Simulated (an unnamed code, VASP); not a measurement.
# Cross-check of HfS3 between VASP and the unnamed code, part 3 of 3

Wanted: the spread between two codes on one cell, functional and k mesh. The cell is taken from a series of VASP runs on this material, whose earlier steps may have relaxed, scaled or displaced it; both programs get it as it stands.

VASP 6.6.1 and the unnamed code.

So far. Step 6 (VASP: band structure, r2SCAN): The run ends at a pressure of 1.60 GPa, with forces up to 0.30 eV/Å. Step 10 (VASP: band structure, r2SCAN, spin-orbit coupling): The run ends at a pressure of 1.58 GPa, with forces up to 0.30 eV/Å.

## (11) the unnamed code: band structure, r2SCAN, spin-orbit coupling

Level of this step: the unnamed code beside VASP: Kohn-Sham DFT, plane waves, r2SCAN, spin-orbit coupling (unnamed code).

The same cell, functional, mesh and smearing now go to the unnamed code, which takes its cutoff from its data sets.

The cell is taken from a series of VASP runs on this material, whose earlier steps may have relaxed, scaled or displaced it; both programs get it as it stands.

input.yaml reads:

```yaml
crystal:
  lattice:
    - [5.1340115123, 0.0, 0.0]
    - [0.0, 3.59888445, 0.0]
    - [-1.205881944, 0.0, 9.0894540011]
  atoms:
    - { symbol: Hf, position: [0.7150253671, 0.25, 0.3522013354] }
    - { symbol: Hf, position: [0.2849746329, 0.75, 0.6477986646] }
    - { symbol: S, position: [0.4741911717, 0.75, 0.1847290075] }
    - { symbol: S, position: [0.5258088283, 0.25, 0.8152709925] }
    - { symbol: S, position: [0.7624604612, 0.75, 0.5531895672] }
    - { symbol: S, position: [0.2375395388, 0.25, 0.4468104328] }
    - { symbol: S, position: [0.1215191393, 0.25, 0.8141795028] }
    - { symbol: S, position: [0.8784808607, 0.75, 0.1858204972] }
hamiltonian:
  xc: r2scan
  pseudopotentials: { kind: paw_fr }
magnetization:
  noncollinear: true
  spin_orbit: true
kpoints:
  mp_grid: { grid: [4, 6, 2] }
  band_path:
    path:
      - [0.0, 0.0, 0.0]
      - [0.0, 0.0, 0.21429]
      - [0.0, 0.0, 0.42857]
      - [0.0, 0.0, 0.5]
      - [-0.06733, 0.0, 0.51582]
      - [-0.26933, 0.0, 0.56326]
      - [-0.47133, 0.0, 0.61071]
      - [-0.47952, 0.0, 0.57908]
      - [-0.49181, 0.0, 0.53163]
      - [-0.5, 0.0, 0.5]
      - [-0.5, 0.21429, 0.5]
      - [-0.5, 0.42857, 0.5]
      - [-0.5041, 0.5, 0.48418]
      - [-0.51638, 0.5, 0.43674]
      - [-0.52867, 0.5, 0.38929]
      - [-0.52048, 0.5, 0.27807]
      - [-0.50819, 0.5, 0.11123]
      - [-0.5, 0.5, 0.0]
      - [-0.5, 0.28571, 0.0]
      - [-0.5, 0.07143, 0.0]
      - [-0.5041, 0.0, 0.05561]
      - [-0.51638, 0.0, 0.22245]
      - [-0.52867, 0.0, 0.38929]
      - [-0.33667, 0.5, 0.57908]
      - [-0.13467, 0.5, 0.53163]
      - [0.0, 0.5, 0.5]
      - [0.0, 0.5, 0.28571]
      - [0.0, 0.5, 0.07143]
      - [0.0, 0.07143, 0.5]
      - [0.0, 0.28571, 0.5]
      - [0.0, 0.5, 0.5]
    npoints: 1
scf:
  occupations: { method: gaussian, width: 0.03 }
  n_extra_bands: 20
output:
  forces: true
  stress: true
  eigenvalues: true
```

On the command line:

```
> dft run input.yaml --threads 4 --pin off --max-ram 9216MiB --backend cpu --events-out ev --progress --plain --runs-dir out
```

Numbers of over 12 decimals in the logs are rounded to 6 here.

Log:

```text
[...]
non-collinear run that drives no moment, with spin-orbit: no starting moment large enough to seed its density (crystal.atoms[].spin), no starting occupations that ask for one, no magnetisation constraint and no magnetic field, so the semilocal B_xc is pinned to zero
Crystal: 8 atoms, lattice volume = 167.943 Å³
[...]
k-point 1: bands = [... 84 lower, 8.2451, 8.2451, 8.4837, 8.4837, 9.9927, 9.9927, 10.8617, 10.8617, ... 16 higher]
  k-point 2: bands = [... 84 lower, 8.0418, 8.0418, 8.1344, 8.1344, 10.9536, 10.9536, 11.4538, 11.4538, ... 16 higher]
  k-point 23: bands = [... 84 lower, 7.4206, 7.4206, 7.4206, 7.4206, 10.6060, 10.6060, 10.6060, 10.6060, ... 16 higher]
[key lines of the parts left out:]
SCF converged after 10 iterations
Magnetization: |M| = 0.0000 μB,  M = (+0.0000, +0.0000, +0.0000) μB
Free energy (F): -36859.079280 eV
Fermi energy:    9.252817 eV
P = ⅓ Tr σ = 2.3439 GPa (23.439 kbar)
```

The job ended after 2.4 min (4 threads of Arm Neoverse V1, shared host; peak memory 2.4 GiB).

## (12) Differences

What differs besides the data sets and the points named for the pairs above, as far as they apply: spin-orbit coupling enters by fully relativistic files in the unnamed code and inside the spheres in VASP; the data sets hold 88 valence electrons in the unnamed code (fully relativistic PAW (standard-fr) files) and 56 in VASP. Total energies have different zeros and are not compared.

Compared:

```csv
quantity,unnamed code,VASP,difference
pressure (GPa),2.34,1.58,+0.76
gap over the path points (eV),1.480,1.480,0.000
```

Forces (eV/Å; atoms numbered as in POSCAR):

| atom | unnamed code x, y, z | VASP x, y, z |
| --- | --- | --- |
| Hf1 | 0.000, 0.000, 0.015 | 0.000, 0.000, 0.003 |
| Hf2 | 0.000, 0.000, -0.015 | 0.000, 0.000, -0.003 |
| S3 | -0.097, 0.000, -0.320 | 0.060, 0.000, -0.271 |
| S4 | 0.097, 0.000, 0.320 | -0.060, 0.000, 0.271 |
| S5 | 0.000, 0.000, 0.062 | 0.000, 0.000, 0.024 |
| S6 | 0.000, 0.000, -0.062 | 0.000, 0.000, -0.024 |
| S7 | -0.103, 0.000, 0.340 | 0.054, 0.000, 0.293 |
| S8 | 0.103, 0.000, -0.340 | -0.054, 0.000, -0.293 |

Levels at points of the path, from each program's valence-band top (eV; 8 filled, then empty):

```
k (reciprocal lattice)                                                                        unnamed                                                                           VASP
     0.000 0.000 0.000    -0.41 -0.41 -0.40 -0.40 -0.23 -0.23 0.00 0.00 1.57 1.57 2.25 2.25 4.04 4.04    -0.41 -0.41 -0.40 -0.40 -0.22 -0.22 0.00 0.00 1.57 1.57 2.25 2.25 4.03 4.03
     0.000 0.000 0.214  -0.40 -0.40 -0.36 -0.36 -0.24 -0.24 -0.01 -0.01 1.53 1.53 2.29 2.29 4.03 4.03  -0.40 -0.40 -0.36 -0.36 -0.24 -0.24 -0.01 -0.01 1.53 1.53 2.29 2.29 4.02 4.02
     0.000 0.000 0.429  -0.41 -0.41 -0.33 -0.33 -0.27 -0.27 -0.03 -0.03 1.48 1.48 2.35 2.35 4.01 4.01  -0.41 -0.41 -0.33 -0.33 -0.26 -0.26 -0.03 -0.03 1.48 1.48 2.34 2.34 4.00 4.00
     0.000 0.000 0.500  -0.41 -0.41 -0.33 -0.33 -0.27 -0.27 -0.03 -0.03 1.48 1.48 2.35 2.35 4.01 4.01  -0.41 -0.41 -0.33 -0.33 -0.26 -0.26 -0.03 -0.03 1.48 1.48 2.35 2.35 4.00 4.00
    -0.067 0.000 0.516  -0.41 -0.41 -0.37 -0.37 -0.21 -0.21 -0.09 -0.09 1.51 1.51 2.35 2.35 3.89 3.89  -0.41 -0.41 -0.37 -0.37 -0.21 -0.21 -0.09 -0.09 1.51 1.51 2.35 2.35 3.88 3.88
    -0.269 0.000 0.563  -0.68 -0.68 -0.41 -0.41 -0.33 -0.33 -0.11 -0.11 1.82 1.82 2.34 2.34 2.88 2.88  -0.67 -0.67 -0.41 -0.41 -0.33 -0.33 -0.11 -0.11 1.82 1.82 2.34 2.34 2.89 2.89
    -0.471 0.000 0.611  -0.92 -0.92 -0.48 -0.48 -0.29 -0.29 -0.27 -0.27 1.80 1.80 1.96 1.96 2.26 2.26  -0.92 -0.92 -0.48 -0.48 -0.29 -0.29 -0.27 -0.27 1.82 1.82 1.97 1.97 2.26 2.26
    -0.480 0.000 0.579  -0.93 -0.93 -0.51 -0.51 -0.30 -0.30 -0.27 -0.27 1.79 1.79 1.96 1.96 2.25 2.25  -0.93 -0.93 -0.51 -0.51 -0.30 -0.30 -0.27 -0.27 1.81 1.81 1.97 1.97 2.26 2.26
    -0.492 0.000 0.532  -0.94 -0.94 -0.54 -0.54 -0.30 -0.30 -0.27 -0.27 1.78 1.78 1.96 1.96 2.25 2.25  -0.94 -0.94 -0.53 -0.53 -0.30 -0.30 -0.27 -0.27 1.80 1.80 1.97 1.97 2.25 2.25
    -0.500 0.000 0.500  -0.94 -0.94 -0.54 -0.54 -0.30 -0.30 -0.27 -0.27 1.78 1.78 1.96 1.96 2.25 2.25  -0.94 -0.94 -0.54 -0.54 -0.30 -0.30 -0.27 -0.27 1.80 1.80 1.97 1.97 2.25 2.25
```

The forces differ by 68 meV/Å r.m.s., which is 57.7 % of the r.m.s. force of 0.12 eV/Å (both taken over all components). Among the levels compared at these points, filled levels agree within 16 meV and empty ones within 25 meV.

## (13) Further runs

Further runs change the set-up of one program: the unnamed code's method, potentials or start, or VASP's data sets, cutoff or form of LDA. The table gives the unnamed code less VASP for each quantity, since a change that brings one quantity closer may part another.

```
                                        run  r.m.s. force difference (meV/Å)  pressure (GPa)  gap over the path points (eV)
                                   as above                               68            0.76                        -1.0e-4
                       cores kept as stored                               64            0.71                         0.0035
   unnamed's larger PAW set (cutoff 620 eV)                               68            0.79                         7.0e-4
norm-conserving potentials (cutoff 1260 eV)                               60            0.71                        -0.0030
```

Wall times of the further runs, in the table's order: the unnamed code 2.4 min, the unnamed code 4.2 min and the unnamed code 9.7 min, on 4 threads of Arm Neoverse V1, shared host.

## (14) Summary of results

- r.m.s. force difference (band structure, PBE): 69 meV/Å
- difference in pressure (band structure, PBE): 0.72 GPa
- r.m.s. force difference (band structure, r2SCAN): 69 meV/Å
- difference in pressure (band structure, r2SCAN): 0.86 GPa
- r.m.s. force difference (band structure, r2SCAN, spin-orbit coupling): 68 meV/Å
- difference in pressure (band structure, r2SCAN, spin-orbit coupling): 0.76 GPa

**Reading.** The r.m.s. force difference is 69 meV/Å (band structure, r2SCAN), beyond the 12 meV/Å picked in this series as the mark of a large difference. Band structure, PBE, norm-conserving potentials (cutoff 1143 eV): the difference in gap over the path points goes from -0.010 to -0.0067 eV. Band structure, r2SCAN, cores kept as stored: the difference in gap over the path points goes from -0.014 to -0.0098 eV. Band structure, r2SCAN, spin-orbit coupling, cores kept as stored: the difference in gap over the path points goes from -1.0e-4 to 0.0035 eV. Band structure, r2SCAN, spin-orbit coupling, the unnamed code's larger PAW set (cutoff 620 eV): the difference in gap over the path points goes from -1.0e-4 to 7.0e-4 eV. Band structure, r2SCAN, spin-orbit coupling, norm-conserving potentials (cutoff 1260 eV): the difference in gap over the path points goes from -1.0e-4 to -0.0030 eV. 2 further runs of this series are not shown here. How closely two codes agree says nothing of how well the functional describes the real material.

[Lines on the potential files, build, host, timing and source positions are cut from VASP's logs without a mark.]

[Logs are printed without paths, hosts, clocks, repeated set-up lines and the standing remarks that a program may print on its own settings, such as how far it seeks lower states.]

[Hosts, paths, dates, database ids (printed as entryN), source tags and the programs' standing remarks are cut or masked in the printed files.]
